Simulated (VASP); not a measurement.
**LuH2: zone-centre modes, functional by functional**

Aim: the vibrations of LuH2 at the zone centre, at several levels of theory. The starting structure is a measured crystal structure from the Crystallography Open Database.

Program: VASP 6.6.1. Level of theory: Kohn-Sham DFT with plane waves and PAW; LDA, PBEsol, PBE, PBEsol + D3(BJ), r2SCAN and r2SCAN + rVV10. Results are calculated unless marked as measured.

### 1. The starting structure

It takes space group Fm-3m (No. 225, cubic). The conventional cell has a = 5.033 Å, b = 5.033 Å, c = 5.033 Å, α = 90.00°, β = 90.00°, γ = 90.00°. Lu has 8 H at 2.18 Å nearest. Nearest to H lie 4 Lu at 2.18 Å. Farther neighbours are not listed.

Coordinates:

```xyz
3
Lattice="0.0000 2.5165 2.5165 2.5165 0.0000 2.5165 2.5165 2.5165 0.0000" Properties=species:S:1:pos:R:3 pbc="T T T"
Lu    0.0000    0.0000    0.0000
H     3.7748    3.7748    3.7748
H     1.2583    1.2583    1.2583
```

### 2. Modes with LDA

LDA, the lowest rung, knows the local density alone. The cell comes from a relaxation at this level, not shown (29.73 Å³).

INCAR reads:

```
SYSTEM = LuH2
PREC = Accurate
ENCUT = 450
EDIFF = 1E-08
NELM = 100
ISMEAR = 1
SIGMA = 0.15
LREAL = .FALSE.
ALGO = Normal
GGA = CA
NBANDS = 11
LORBIT = 11
LWAVE = .FALSE.
LCHARG = .FALSE.
KPAR = 2
IBRION = 8
ISIF = 2
```

POSCAR reads:

```
LuH2
1.0
    0.0000000000      2.4588198361      2.4588198361
    2.4588198361      0.0000000000      2.4588198361
    2.4588198361      2.4588198361      0.0000000000
Lu H
1 2
Direct
    0.0000000000      0.0000000000      0.0000000000
    0.7500000000      0.7500000000      0.7500000000
    0.2500000000      0.2500000000      0.2500000000
```

KPOINTS reads:

```
Automatic mesh
0
Gamma
12 12 12
0 0 0
```

Potentials, in the order of the species: Lu_3 and H (PBE family, release 64).

Command:

```console
$ mpirun -np 2 vasp_std
```

The program printed:

```text
[banner, memory and clock lines left out]
running    2 mpi-ranks, on    1 nodes
 distrk:  each k-point on    1 cores,    2 groups
 distr:  one band on    1 cores,    1 groups

 POSCAR found type information on POSCAR LuH
 POSCAR found :  2 types and       3 ions
|                                                                             |
|               ----> ADVICE to this user running VASP <----                  |
|                                                                             |
|     You enforced a specific xc type in the INCAR file but a different       |
|     [... a line on the potential file left out ...]
|     I HOPE YOU KNOW WHAT YOU ARE DOING!                                     |
|                                                                             |

 LDA part: xc-table for (Slater(with rela. corr.)+CA(PZ))
 , standard interpolation
 POSCAR, INCAR and KPOINTS ok, starting setup
 FFT: planning ... GRIDC
 FFT: planning ... GRID_SOFT
 FFT: planning ... GRID
 WAVECAR not read
 entering main loop
       N       E                     dE             d eps       ncg     rms          rms(c)
DAV:   1     0.127219612005E+02    0.12722E+02   -0.49957E+03  2487   0.959E+02
DAV:   2    -0.139558481798E+02   -0.26678E+02   -0.25769E+02  2547   0.381E+02
DAV:   3    -0.145603926891E+02   -0.60454E+00   -0.60331E+00  2527   0.478E+01
DAV:   4    -0.145638776304E+02   -0.34849E-02   -0.34839E-02  2473   0.161E+00
DAV:   5    -0.145638843246E+02   -0.66942E-05   -0.66900E-05  2236   0.699E-02    0.271E+01
DAV:   6    -0.141426044517E+02    0.42128E+00   -0.35868E-01  2572   0.907E+00    0.170E+01
DAV:   7    -0.140518211315E+02    0.90783E-01   -0.54752E-01  2573   0.109E+01    0.174E+00
DAV:   8    -0.140377257562E+02    0.14095E-01   -0.56640E-02  2607   0.378E+00    0.144E-01
DAV:   9    -0.140375644148E+02    0.16134E-03   -0.20201E-03  2549   0.560E-01    0.712E-02
DAV:  10    -0.140375604616E+02    0.39532E-05   -0.14819E-04  2576   0.161E-01    0.820E-02
DAV:  11    -0.140375556517E+02    0.48099E-05   -0.16318E-05  2589   0.640E-02    0.194E-03
DAV:  12    -0.140375557233E+02   -0.71624E-07   -0.62141E-07  2339   0.797E-03    0.263E-03
DAV:  13    -0.140375557237E+02   -0.39063E-09   -0.36982E-09  1203   0.826E-04
   1 F= -.14037556E+02 E0= -.14037653E+02  d E =0.290392E-03
 Linear response reoptimize wavefunctions to high precision
DAV:   1    -0.140375557179E+02    0.58071E-08   -0.88481E-09  2554   0.143E-03
DAV:   2    -0.140375557179E+02   -0.16371E-10   -0.30509E-10  1121   0.153E-04
 Linear response DOF=           2
 Linear response progress:
  Degree of freedom:   1/  2
       N       E                     dE             d eps       ncg     rms          rms(c)
RMM:   1    -0.297432605009E+00   -0.29743E+00   -0.33028E+02  3619   0.957E+02
RMM:   2    -0.934087843271E-01    0.20402E+00   -0.26034E-01  8819   0.438E+00    0.280E-01
RMM:   3    -0.931265303073E-01    0.28225E-03   -0.10322E-02  7901   0.132E+00    0.104E-01
RMM:   4    -0.931228316891E-01    0.36986E-05   -0.17956E-03  8705   0.290E-01    0.302E-02
RMM:   5    -0.931269404329E-01   -0.41087E-05   -0.17131E-04  8566   0.824E-02    0.845E-03
RMM:   6    -0.931395962125E-01   -0.12656E-04   -0.20729E-05  9333   0.170E-02    0.378E-03
RMM:   7    -0.931457326518E-01   -0.61364E-05   -0.37862E-06  8526   0.116E-02    0.670E-04
RMM:   8    -0.931453444659E-01    0.38819E-06   -0.45582E-07  8878   0.222E-03    0.511E-04
RMM:   9    -0.931450786513E-01    0.26581E-06   -0.50504E-08  8698   0.104E-03    0.575E-05
RMM:  10    -0.931450425425E-01    0.36109E-07   -0.79786E-09  8954   0.283E-04    0.138E-05
RMM:  11    -0.931449477785E-01    0.94764E-07    0.38642E-09  8744   0.190E-04    0.475E-06
RMM:  12    -0.931449771051E-01   -0.29327E-07    0.19271E-08  8977   0.147E-04    0.144E-06
RMM:  13    -0.931449853663E-01   -0.82613E-08    0.11725E-08  8726   0.137E-04    0.126E-06
 first order change of Fermi-energy   0.10786E-03
 force on displaced ion       1 direction 1 :  -7.883   0.000   0.000
 Linear response progress:
  Degree of freedom:   2/  2
       N       E                     dE             d eps       ncg     rms          rms(c)
RMM:   1    -0.196085247134E-01   -0.19609E-01   -0.37058E-02  7754   0.920E+00
RMM:   2    -0.163193045498E-01    0.32892E-02   -0.41180E-03 13179   0.629E-01    0.202E-01
RMM:   3    -0.166594491587E-01   -0.34014E-03   -0.21768E-04 13201   0.135E-01    0.120E-01
RMM:   4    -0.173330633906E-01   -0.67361E-03   -0.94618E-05 12992   0.111E-01    0.480E-03
RMM:   5    -0.173257854060E-01    0.72780E-05   -0.41385E-06 13308   0.289E-02    0.334E-03
RMM:   6    -0.173403479401E-01   -0.14563E-04   -0.34504E-07 13187   0.909E-03    0.570E-04
RMM:   7    -0.173417681149E-01   -0.14202E-05   -0.54990E-08 14182   0.249E-03    0.154E-04
RMM:   8    -0.173419817751E-01   -0.21366E-06   -0.36575E-09 13557   0.711E-04    0.543E-05
RMM:   9    -0.173419580979E-01    0.23677E-07   -0.57971E-10 14140   0.229E-04    0.156E-05
RMM:  10    -0.173420211240E-01   -0.63026E-07   -0.28231E-10 13683   0.891E-05    0.557E-06
RMM:  11    -0.173420177552E-01    0.33689E-08   -0.28549E-10 14391   0.438E-05    0.171E-06
 first order change of Fermi-energy  -0.85943E-05
 force on displaced ion       2 direction 1 :  -4.831  -0.000  -0.000
 Linear response finished
```

Elapsed: 27 s, on 2 MPI ranks of Intel Xeon 6975P-C (Granite Rapids), shared host; peak memory 0.53 GiB.

Lines that name or quote the potential files are left out of all logs, and their timing lines are given in words.

From OUTCAR (step 2):

```text
ion  position               nearest neighbor table
   1  0.000  0.000  0.000-   2 2.13   2 2.13   2 2.13   2 2.13   3 2.13   3 2.13   3 2.13   3 2.13

  LATTYP: Found a face centered cubic cell.
 ALAT       =     4.9176396722

 Subroutine GETGRP returns: Found 48 space group operations
 (whereof 48 operations were pure point group operations)

The static configuration has the point symmetry O_h .

 Found     72 irreducible k-points:

   k-points           NKPTS =     72   k-points in BZ     NKDIM =     72   number of bands    NBANDS=     11

   dimension x,y,z NGX =    24 NGY =   24 NGZ =   24
   dimension x,y,z NGXF=    48 NGYF=   48 NGZF=   48

   ENCUT  =  450.0 eV  33.07 Ry    5.75 a.u.   6.01  6.01  6.01*2*pi/ulx,y,z

   NELECT =      11.0000    total number of electrons

 k-points in reciprocal lattice and weights: Automatic mesh
   0.00000000  0.00000000  0.00000000       0.001
   0.08333333  0.00000000  0.00000000       0.005
   0.16666667  0.00000000  0.00000000       0.005
   0.25000000  0.00000000  0.00000000       0.005
   0.33333333  0.00000000  0.00000000       0.005
   0.41666667  0.00000000  0.00000000       0.005
   0.50000000  0.00000000  0.00000000       0.002
   0.08333333  0.08333333  0.00000000       0.003
   0.16666667  0.08333333  0.00000000       0.014
[...]
-0.33333333  0.50000000  0.16666667       0.007
  -0.25000000  0.50000000  0.25000000       0.003

 average (electrostatic) potential at core
       1 -31.3859       2 -33.0381       3 -33.0381

  Total       -0.0009491     -0.0009491     -0.0009491     -0.0000000      0.0000000      0.0000000
  in kB       -0.0511448     -0.0511448     -0.0511448     -0.0000000      0.0000000      0.0000000
  external PRESSURE =      -0.0511448 kB  Pullay stress =       0.0000000 kB

  energy-cutoff  :      450.00
  volume of cell :       29.73
      direct lattice vectors                 reciprocal lattice vectors
     0.000000000  2.458819836  2.458819836    -0.203349588  0.203349588  0.203349588
     2.458819836  0.000000000  2.458819836     0.203349588 -0.203349588  0.203349588
     2.458819836  2.458819836  0.000000000     0.203349588  0.203349588 -0.203349588

 POSITION                                       TOTAL-FORCE (eV/Angst)
 -----------------------------------------------------------------------------------
      0.00000      0.00000      0.00000        -0.000000     -0.000000     -0.000000
      3.68823      3.68823      3.68823         0.000000      0.000000      0.000000
      1.22941      1.22941      1.22941        -0.000000     -0.000000     -0.000000
 -----------------------------------------------------------------------------------
    total drift:                               -0.000000      0.000000      0.000000

 Eigenvectors and eigenvalues of the dynamical matrix
 ----------------------------------------------------

   1 f  =   37.406343 THz   235.030983 2PiTHz 1247.741287 cm-1   154.700134 meV
             X         Y         Z           dx          dy          dz
      0.000000  0.000000  0.000000     0.000000    0.000000   -0.000000
      3.688230  3.688230  3.688230    -0.702482   -0.080742   -0.000000
      1.229410  1.229410  1.229410     0.702482    0.080742   -0.000000

   2 f  =   37.406343 THz   235.030983 2PiTHz 1247.741287 cm-1   154.700134 meV
             X         Y         Z           dx          dy          dz
      0.000000  0.000000  0.000000     0.000000    0.000000   -0.000000
      3.688230  3.688230  3.688230     0.000000    0.000000   -0.707107
      1.229410  1.229410  1.229410    -0.000000   -0.000000    0.707107

   3 f  =   37.406343 THz   235.030983 2PiTHz 1247.741287 cm-1   154.700134 meV
             X         Y         Z           dx          dy          dz
      0.000000  0.000000  0.000000    -0.000000    0.000000    0.000000
      3.688230  3.688230  3.688230     0.080742   -0.702482   -0.000000
      1.229410  1.229410  1.229410    -0.080742    0.702482    0.000000

   4 f  =   31.199108 THz   196.029779 2PiTHz 1040.690233 cm-1   129.029086 meV
             X         Y         Z           dx          dy          dz
      0.000000  0.000000  0.000000     0.101808    0.022543   -0.020970
      3.688230  3.688230  3.688230    -0.672993   -0.149021    0.138623
      1.229410  1.229410  1.229410    -0.672993   -0.149021    0.138623

   5 f  =   31.199108 THz   196.029779 2PiTHz 1040.690233 cm-1   129.029086 meV
             X         Y         Z           dx          dy          dz
      0.000000  0.000000  0.000000     0.019238    0.009982    0.104130
      3.688230  3.688230  3.688230    -0.127174   -0.065984   -0.688343
      1.229410  1.229410  1.229410    -0.127174   -0.065984   -0.688343

   6 f  =   31.199108 THz   196.029779 2PiTHz 1040.690233 cm-1   129.029086 meV
             X         Y         Z           dx          dy          dz
      0.000000  0.000000  0.000000    -0.024038    0.103465   -0.005477
      3.688230  3.688230  3.688230     0.158904   -0.683946    0.036204
      1.229410  1.229410  1.229410     0.158904   -0.683946    0.036204

   7 f/i=    0.001662 THz     0.010446 2PiTHz    0.055454 cm-1     0.006875 meV
             X         Y         Z           dx          dy          dz
      0.000000  0.000000  0.000000     0.521474    0.846612    0.000242
      3.688230  3.688230  3.688230     0.039443    0.064036    0.000018
      1.229410  1.229410  1.229410     0.039443    0.064036    0.000018

   8 f/i=    0.001662 THz     0.010446 2PiTHz    0.055454 cm-1     0.006875 meV
             X         Y         Z           dx          dy          dz
      0.000000  0.000000  0.000000     0.846600   -0.521465   -0.005536
      3.688230  3.688230  3.688230     0.064035   -0.039443   -0.000419
      1.229410  1.229410  1.229410     0.064035   -0.039443   -0.000419

   9 f/i=    0.001662 THz     0.010446 2PiTHz    0.055454 cm-1     0.006875 meV
             X         Y         Z           dx          dy          dz
      0.000000  0.000000  0.000000     0.004587   -0.003109    0.994312
      3.688230  3.688230  3.688230     0.000347   -0.000235    0.075208
      1.229410  1.229410  1.229410     0.000347   -0.000235    0.075208

 ELASTIC MODULI CONTR FROM IONIC RELAXATION (kBar)
 Direction    XX          YY          ZZ          XY          YZ          ZX
 --------------------------------------------------------------------------------
 XX          -0.0000     -0.0000      0.0000     -0.0000      0.0000      0.0000
 YY          -0.0000     -0.0000     -0.0000      0.0000      0.0000      0.0000
 ZZ           0.0000     -0.0000     -0.0000      0.0000     -0.0000      0.0000
 XY          -0.0000      0.0000      0.0000   -351.7135      0.0000     -0.0000
 YZ           0.0000      0.0000     -0.0000      0.0000   -351.7135     -0.0000
 ZX           0.0000      0.0000      0.0000     -0.0000     -0.0000   -351.7135
 --------------------------------------------------------------------------------
```

The data set Lu_3 holds the 4f electrons frozen in the core, so no f bands or f moments appear. This run has no spin polarisation. Its electron count is odd, so without a moment it is a metal by construction. Energies printed during the response cycles are not total energies of the cell. The PAW data sets were made with PBE, a small mismatch for LDA.

LDA: the zone-centre modes are T2g 1247.7, T1u 1040.7 cm⁻¹.

### 3. Modes with LDA at the measured cell

A relaxation of the atoms in the fixed cell, not shown, had nothing to move.

INCAR is that of step 2.

POSCAR reads:

```
LuH2
1.0
    0.0000000000      2.5165000000      2.5165000000
    2.5165000000      0.0000000000      2.5165000000
    2.5165000000      2.5165000000      0.0000000000
Lu H
1 2
Direct
    0.0000000000      0.0000000000      0.0000000000
    0.7500000000      0.7500000000      0.7500000000
    0.2500000000      0.2500000000      0.2500000000
```

KPOINTS is that of step 2.

Command:

```console
$ mpirun -np 2 vasp_std
```

The program printed:

```text
[banner, memory and clock lines left out]
running    2 mpi-ranks, on    1 nodes
[...]
[... a notice as in an earlier step ...]

 LDA part: xc-table for (Slater(with rela. corr.)+CA(PZ))
 , standard interpolation
 POSCAR, INCAR and KPOINTS ok, starting setup
[...]
entering main loop
       N       E                     dE             d eps       ncg     rms          rms(c)
DAV:   1     0.118812637376E+02    0.11881E+02   -0.49455E+03  2535   0.944E+02
DAV:   2    -0.139727334297E+02   -0.25854E+02   -0.24863E+02  2562   0.360E+02
DAV:   3    -0.145153511605E+02   -0.54262E+00   -0.54161E+00  2555   0.366E+01
DAV:   4    -0.145173348831E+02   -0.19837E-02   -0.19832E-02  2491   0.130E+00
[...]
DAV:  11    -0.139954583625E+02    0.65776E-05   -0.21785E-05  2644   0.731E-02    0.266E-03
DAV:  12    -0.139954584633E+02   -0.10084E-06   -0.79760E-07  2256   0.819E-03    0.318E-03
DAV:  13    -0.139954584624E+02    0.94667E-09   -0.64377E-09  1357   0.104E-03
   1 F= -.13995458E+02 E0= -.13995625E+02  d E =0.499811E-03
[...]
RMM:   8    -0.929760303232E-01    0.63669E-06   -0.51404E-07  8784   0.320E-03    0.282E-04
RMM:   9    -0.929758196342E-01    0.21069E-06   -0.10527E-07  9198   0.959E-04    0.317E-05
RMM:  10    -0.929758220730E-01   -0.24388E-08   -0.45786E-08  8950   0.582E-04    0.244E-05
 first order change of Fermi-energy   0.12018E-03
 force on displaced ion       1 direction 1 :  -6.469   0.000   0.000
 Linear response progress:
  Degree of freedom:   2/  2
       N       E                     dE             d eps       ncg     rms          rms(c)
RMM:   1    -0.187504142796E-01   -0.18750E-01   -0.28185E-02  7887   0.788E+00
RMM:   2    -0.160434590756E-01    0.27070E-02   -0.36250E-03 13045   0.546E-01    0.180E-01
RMM:   3    -0.163758575158E-01   -0.33240E-03   -0.17167E-04 13365   0.126E-01    0.107E-01
RMM:   4    -0.170192866519E-01   -0.64343E-03   -0.89803E-05 12555   0.103E-01    0.427E-03
[...]
RMM:  11    -0.170288918185E-01    0.10255E-07   -0.13422E-08 15328   0.195E-04    0.198E-06
RMM:  12    -0.170289061257E-01   -0.14307E-07   -0.13839E-08 13395   0.187E-04    0.188E-07
RMM:  13    -0.170289065033E-01   -0.37763E-09   -0.18267E-08 12018   0.186E-04    0.319E-07
 first order change of Fermi-energy  -0.89453E-05
 force on displaced ion       2 direction 1 :  -4.100   0.000   0.000
 Linear response finished
```

Run time: 57 s. Hardware: 2 MPI ranks; peak memory 0.58 GiB; 1.9 min of CPU time.

From OUTCAR (step 3):

```text
  Total       -1.2981378     -1.2981378     -1.2981378      0.0000000      0.0000000      0.0000000
  in kB      -65.2545165    -65.2545165    -65.2545165      0.0000000      0.0000000      0.0000000
  external PRESSURE =     -65.2545165 kB  Pullay stress =       0.0000000 kB

 POSITION                                       TOTAL-FORCE (eV/Angst)
 -----------------------------------------------------------------------------------
      0.00000      0.00000      0.00000         0.000000      0.000000      0.000000
      3.77475      3.77475      3.77475        -0.000000     -0.000000     -0.000000
      1.25825      1.25825      1.25825         0.000000      0.000000      0.000000
 -----------------------------------------------------------------------------------
    total drift:                               -0.000000     -0.000000      0.000000

[... 1 part as in an earlier step ...]

[... 1 further part left out ...]
```

With LDA at the measured cell the modes are T2g 1161.9, T1u 943.3 cm⁻¹; the largest shift is -97.4 cm⁻¹, in T1u, from LDA.

(Part 1 of 3 ends here.)

[Lines on the potential files, build, host, timing and source positions are cut from VASP's logs without a mark.]

[Logs are printed without paths, hosts, clocks, repeated set-up lines and the standing remarks that a program may print on its own settings, such as how far it seeks lower states.]

[Hosts, paths, dates, database ids (printed as entryN), source tags and the programs' standing remarks are cut or masked in the printed files.]
